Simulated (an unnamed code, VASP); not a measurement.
# HfS2: VASP beside the unnamed code, part 3 of 3

Wanted: the spread between two codes on one cell, functional and k mesh.  The cell comes out of the VASP series on this material, whose earlier steps may have relaxed, scaled or displaced it; both programs get it as it stands.

VASP 6.6.1 and the unnamed code.

So far: Starting point; the unnamed code: zone-centre phonons, PBE; VASP: zone-centre phonons, PBE.

### 3. VASP: zone-centre phonons, PBE (continued)

Level of this step: PBE; plane waves and PAW (Hf_pv, S) (VASP).

Numbers of over 12 decimals in the logs are rounded to 6 here.

From OUTCAR (step 3):

```text
ion  position               nearest neighbor table
   1  0.000  0.000  0.000-   2 2.55   3 2.55   2 2.55   3 2.55   2 2.55   3 2.55
   2  0.667  0.333  0.762-   1 2.55   1 2.55   1 2.55
   3  0.333  0.667  0.238-   1 2.55   1 2.55   1 2.55

  LATTYP: Found a hexagonal cell.
 ALAT       =     3.6396640000
 C/A-ratio  =     1.6637695128

 Subroutine GETGRP returns: Found 12 space group operations
 (whereof 12 operations were pure point group operations)

The static configuration has the point symmetry D_3d.

 Found    131 irreducible k-points:

   k-points           NKPTS =    131   k-points in BZ     NKDIM =    131   number of bands    NBANDS=     17

   dimension x,y,z NGX =    24 NGY =   24 NGZ =   40
   dimension x,y,z NGXF=    48 NGYF=   48 NGZF=   80

   ENCUT  =  400.0 eV  29.40 Ry    5.42 a.u.   5.94  5.94  9.88*2*pi/ulx,y,z

   NELECT =      22.0000    total number of electrons

 k-points in reciprocal lattice and weights: Automatic mesh
   0.00000000  0.00000000  0.00000000       0.001
   0.08333333  0.00000000  0.00000000       0.005
   0.16666667 -0.00000000  0.00000000       0.005
   0.25000000  0.00000000  0.00000000       0.005
   0.33333333 -0.00000000  0.00000000       0.005
   0.41666667 -0.00000000  0.00000000       0.005
   0.50000000  0.00000000  0.00000000       0.003
   0.08333333  0.08333333  0.00000000       0.005
   0.16666667  0.08333333  0.00000000       0.010
[...]
0.33333333  0.25000000  0.50000000       0.010
   0.33333333  0.33333333  0.50000000       0.002

 average (electrostatic) potential at core
       1 -39.6266       2 -87.5250       3 -87.5250

  Total        0.1542613      0.1542613      0.4316768      0.0000000      0.0000000      0.0000000
  in kB        3.5576215      3.5576227      9.9554660      0.0000000      0.0000000      0.0000000
  external PRESSURE =       5.6902367 kB  Pullay stress =       0.0000000 kB

  energy-cutoff  :      400.00
  volume of cell :       69.47
      direct lattice vectors                 reciprocal lattice vectors
     3.639664000  0.000000000  0.000000000     0.274750636  0.158627328  0.000000000
    -1.819832000  3.152042000  0.000000000     0.000000000  0.317254656  0.000000000
     0.000000000  0.000000000  6.055562000     0.000000000  0.000000000  0.165137439

 POSITION                                       TOTAL-FORCE (eV/Angst)
 -----------------------------------------------------------------------------------
      0.00000      0.00000      0.00000         0.000000      0.000000      0.000000
      1.81983      1.05068      4.61330        -0.000000     -0.000000      0.001972
     -0.00000      2.10136      1.44226         0.000000      0.000000     -0.001972
 -----------------------------------------------------------------------------------
    total drift:                                0.000000     -0.000000      0.000000

 MACROSCOPIC STATIC DIELECTRIC TENSOR (including local field effects in DFT)
 ------------------------------------------------------
           9.798896    -0.000000     0.000000
           0.000000     9.798899    -0.000000
           0.000000     0.000000     4.625246
 ------------------------------------------------------

 PIEZOELECTRIC TENSOR (including local field effects)  for field in x, y, z        (C/m^2)
          XX          YY          ZZ          XY          YZ          ZX
  --------------------------------------------------------------------------------
  x     0.00000     0.00000     0.00000     0.00000     0.00000     0.00000
  y     0.00000     0.00000     0.00000     0.00000     0.00000     0.00000
  z     0.00000     0.00000     0.00000     0.00000     0.00000     0.00000

 BORN EFFECTIVE CHARGES (including local field effects) (in |e|, cummulative output)
 ---------------------------------------------------------------------------------
 ion    1
    1     6.72364     0.00000     0.00000
    2     0.00000     6.72364     0.00000
    3    -0.00000    -0.00000     1.74297
 ion    2
    1    -3.36182     0.00000     0.00000
    2     0.00000    -3.36182     0.00000
    3    -0.00000     0.00000    -0.87148
 ion    3
    1    -3.36182     0.00000     0.00000
    2     0.00000    -3.36182     0.00000
    3     0.00000     0.00000    -0.87148

 Eigenvectors and eigenvalues of the dynamical matrix
 ----------------------------------------------------

   1 f  =    9.616059 THz    60.419481 2PiTHz  320.757202 cm-1    39.768807 meV
             X         Y         Z           dx          dy          dz
      0.000000  0.000000  0.000000    -0.000000   -0.000000   -0.000000
      1.819834  1.050680  4.613299    -0.000000   -0.000000   -0.707107
     -0.000002  2.101362  1.442263     0.000000    0.000000    0.707107

   2 f  =    9.003863 THz    56.572940 2PiTHz  300.336543 cm-1    37.236969 meV
             X         Y         Z           dx          dy          dz
      0.000000  0.000000  0.000000    -0.000000   -0.000000    0.513865
      1.819834  1.050680  4.613299    -0.000000   -0.000000   -0.606606
     -0.000002  2.101362  1.442263     0.000000    0.000000   -0.606606

   3 f  =    7.614357 THz    47.842414 2PiTHz  253.987600 cm-1    31.490435 meV
             X         Y         Z           dx          dy          dz
      0.000000  0.000000  0.000000    -0.000000    0.000000   -0.000000
      1.819834  1.050680  4.613299    -0.000000   -0.707107    0.000000
     -0.000002  2.101362  1.442263     0.000000    0.707107    0.000000

   4 f  =    7.614355 THz    47.842406 2PiTHz  253.987558 cm-1    31.490430 meV
             X         Y         Z           dx          dy          dz
      0.000000  0.000000  0.000000     0.000000   -0.000000    0.000000
      1.819834  1.050680  4.613299    -0.707107    0.000000    0.000000
     -0.000002  2.101362  1.442263     0.707107   -0.000000    0.000000

   5 f  =    4.361038 THz    27.401211 2PiTHz  145.468574 cm-1    18.035796 meV
             X         Y         Z           dx          dy          dz
      0.000000  0.000000  0.000000    -0.000000   -0.512080   -0.000000
      1.819834  1.050680  4.613299     0.000000    0.607361    0.000000
     -0.000002  2.101362  1.442263     0.000000    0.607361    0.000000

   6 f  =    4.361037 THz    27.401206 2PiTHz  145.468550 cm-1    18.035793 meV
             X         Y         Z           dx          dy          dz
      0.000000  0.000000  0.000000     0.512080   -0.000000   -0.000000
      1.819834  1.050680  4.613299    -0.607361    0.000000   -0.000000
     -0.000002  2.101362  1.442263    -0.607361    0.000000   -0.000000

   7 f/i=    0.002771 THz     0.017414 2PiTHz    0.092446 cm-1     0.011462 meV
             X         Y         Z           dx          dy          dz
      0.000000  0.000000  0.000000     0.000000   -0.000000    0.857871
      1.819834  1.050680  4.613299     0.000000   -0.000000    0.363358
     -0.000002  2.101362  1.442263     0.000000   -0.000000    0.363358

   8 f/i=    0.010410 THz     0.065406 2PiTHz    0.347232 cm-1     0.043051 meV
             X         Y         Z           dx          dy          dz
      0.000000  0.000000  0.000000    -0.858938    0.000020    0.000000
      1.819834  1.050680  4.613299    -0.362096    0.000008    0.000000
     -0.000002  2.101362  1.442263    -0.362096    0.000008    0.000000

   9 f/i=    0.010410 THz     0.065406 2PiTHz    0.347232 cm-1     0.043051 meV
             X         Y         Z           dx          dy          dz
      0.000000  0.000000  0.000000     0.000020    0.858938    0.000000
      1.819834  1.050680  4.613299     0.000008    0.362096    0.000000
     -0.000002  2.101362  1.442263     0.000008    0.362096    0.000000

 MACROSCOPIC STATIC DIELECTRIC TENSOR IONIC CONTRIBUTION
 ------------------------------------------------------
          32.212363     0.000000    -0.000000
           0.000000    32.212373     0.000000
          -0.000000     0.000000     0.505902
 ------------------------------------------------------

 ELASTIC MODULI CONTR FROM IONIC RELAXATION (kBar)
 Direction    XX          YY          ZZ          XY          YZ          ZX
 --------------------------------------------------------------------------------
 XX        -444.9846   -301.9568   -615.3419     -0.0000    230.1519      0.0000
 YY        -301.9568   -444.9848   -615.3421      0.0000   -230.1520     -0.0000
 ZZ        -615.3419   -615.3421  -1013.8565      0.0000     -0.0000     -0.0000
 XY          -0.0000      0.0000      0.0000    -71.5140      0.0000    211.3193
 YZ         230.1519   -230.1520     -0.0000      0.0000   -740.6931     -0.0000
 ZX           0.0000     -0.0000     -0.0000    211.3193     -0.0000   -624.4355
 --------------------------------------------------------------------------------

 PIEZOELECTRIC TENSOR IONIC CONTR  for field in x, y, z        (C/m^2)
          XX          YY          ZZ          XY          YZ          ZX
  --------------------------------------------------------------------------------
  x     0.00000     0.00000     0.00000    -0.00000    -0.00000     0.00000
  y    -0.00000     0.00000     0.00000    -0.00000     0.00000     0.00000
  z    -0.00000     0.00000    -0.00000     0.00000    -0.00000    -0.00000
```

The gap is read on the k-mesh alone, so it is an upper bound where the band edges lie off the mesh. Energies printed during the response cycles are not total energies of the cell. The dielectric response converges more slowly with the mesh than energies do, so tensor and charges may still move on a finer one. Harder data sets than Hf_pv exist (the GW ones), and pressures, volumes and forces can shift noticeably with them.

### 4. Side by side

Known differences besides the PAW data sets themselves: the data sets hold 38 valence electrons in the unnamed code (default PAW (the set named soft_2) files) and 22 in VASP; the cutoff is 420 eV in the unnamed code and 400 eV in VASP. Total energies have different zeros and are not compared.

Both answers:

```tsv
quantity	unnamed code	VASP	difference
ε∞ xx	9.81	9.80	+0.11 %
ε∞ yy	9.81	9.80	+0.11 %
ε∞ zz	4.64	4.63	+0.39 %
Born charge of Hf1 (mean of the diagonal) (e)	5.05	5.06	-0.01
Born charge of S2 (mean of the diagonal) (e)	-2.53	-2.53	+0.01
mode 4 to 5 (cm⁻¹)	147.8	145.5	+1.64 %
mode 6 to 7 (cm⁻¹)	254.6	254.0	+0.26 %
mode 8 (cm⁻¹)	299.9	300.3	-0.15 %
mode 9 (cm⁻¹)	320.4	320.8	-0.10 %
```

### 5. Outcome

| Item | Value |
| --- | --- |
| difference in mode 4 to 5 (zone-centre phonons, PBE) | 1.6 % |

In words: The difference in mode 4 to 5 is 1.6 % (zone-centre phonons, PBE), within the 3 % picked in this series as the mark of a large difference. How closely two codes agree says nothing of how well the functional describes the real material.

Run times and hardware (PBE, HfS2, 3 atoms, k-mesh 12×12×8), on shared hosts:

| program | run | cutoff | hardware | wall time |
| --- | --- | --- | --- | --- |
| VASP | DFPT phonons and dielectric response | 400 eV | 4 MPI ranks of Intel Xeon Platinum 8488C (Sapphire Rapids) | not given |
| unnamed code | DFPT phonons | 420 eV | 4 threads of Arm Neoverse N1 | 5.1 min |

[Lines on the potential files, build, host, timing and source positions are cut from VASP's logs without a mark.]

[Logs are printed without paths, hosts, clocks, repeated set-up lines and the standing remarks that a program may print on its own settings, such as how far it seeks lower states.]

[Hosts, paths, dates, database ids (printed as entryN), source tags and the programs' standing remarks are cut or masked in the printed files.]
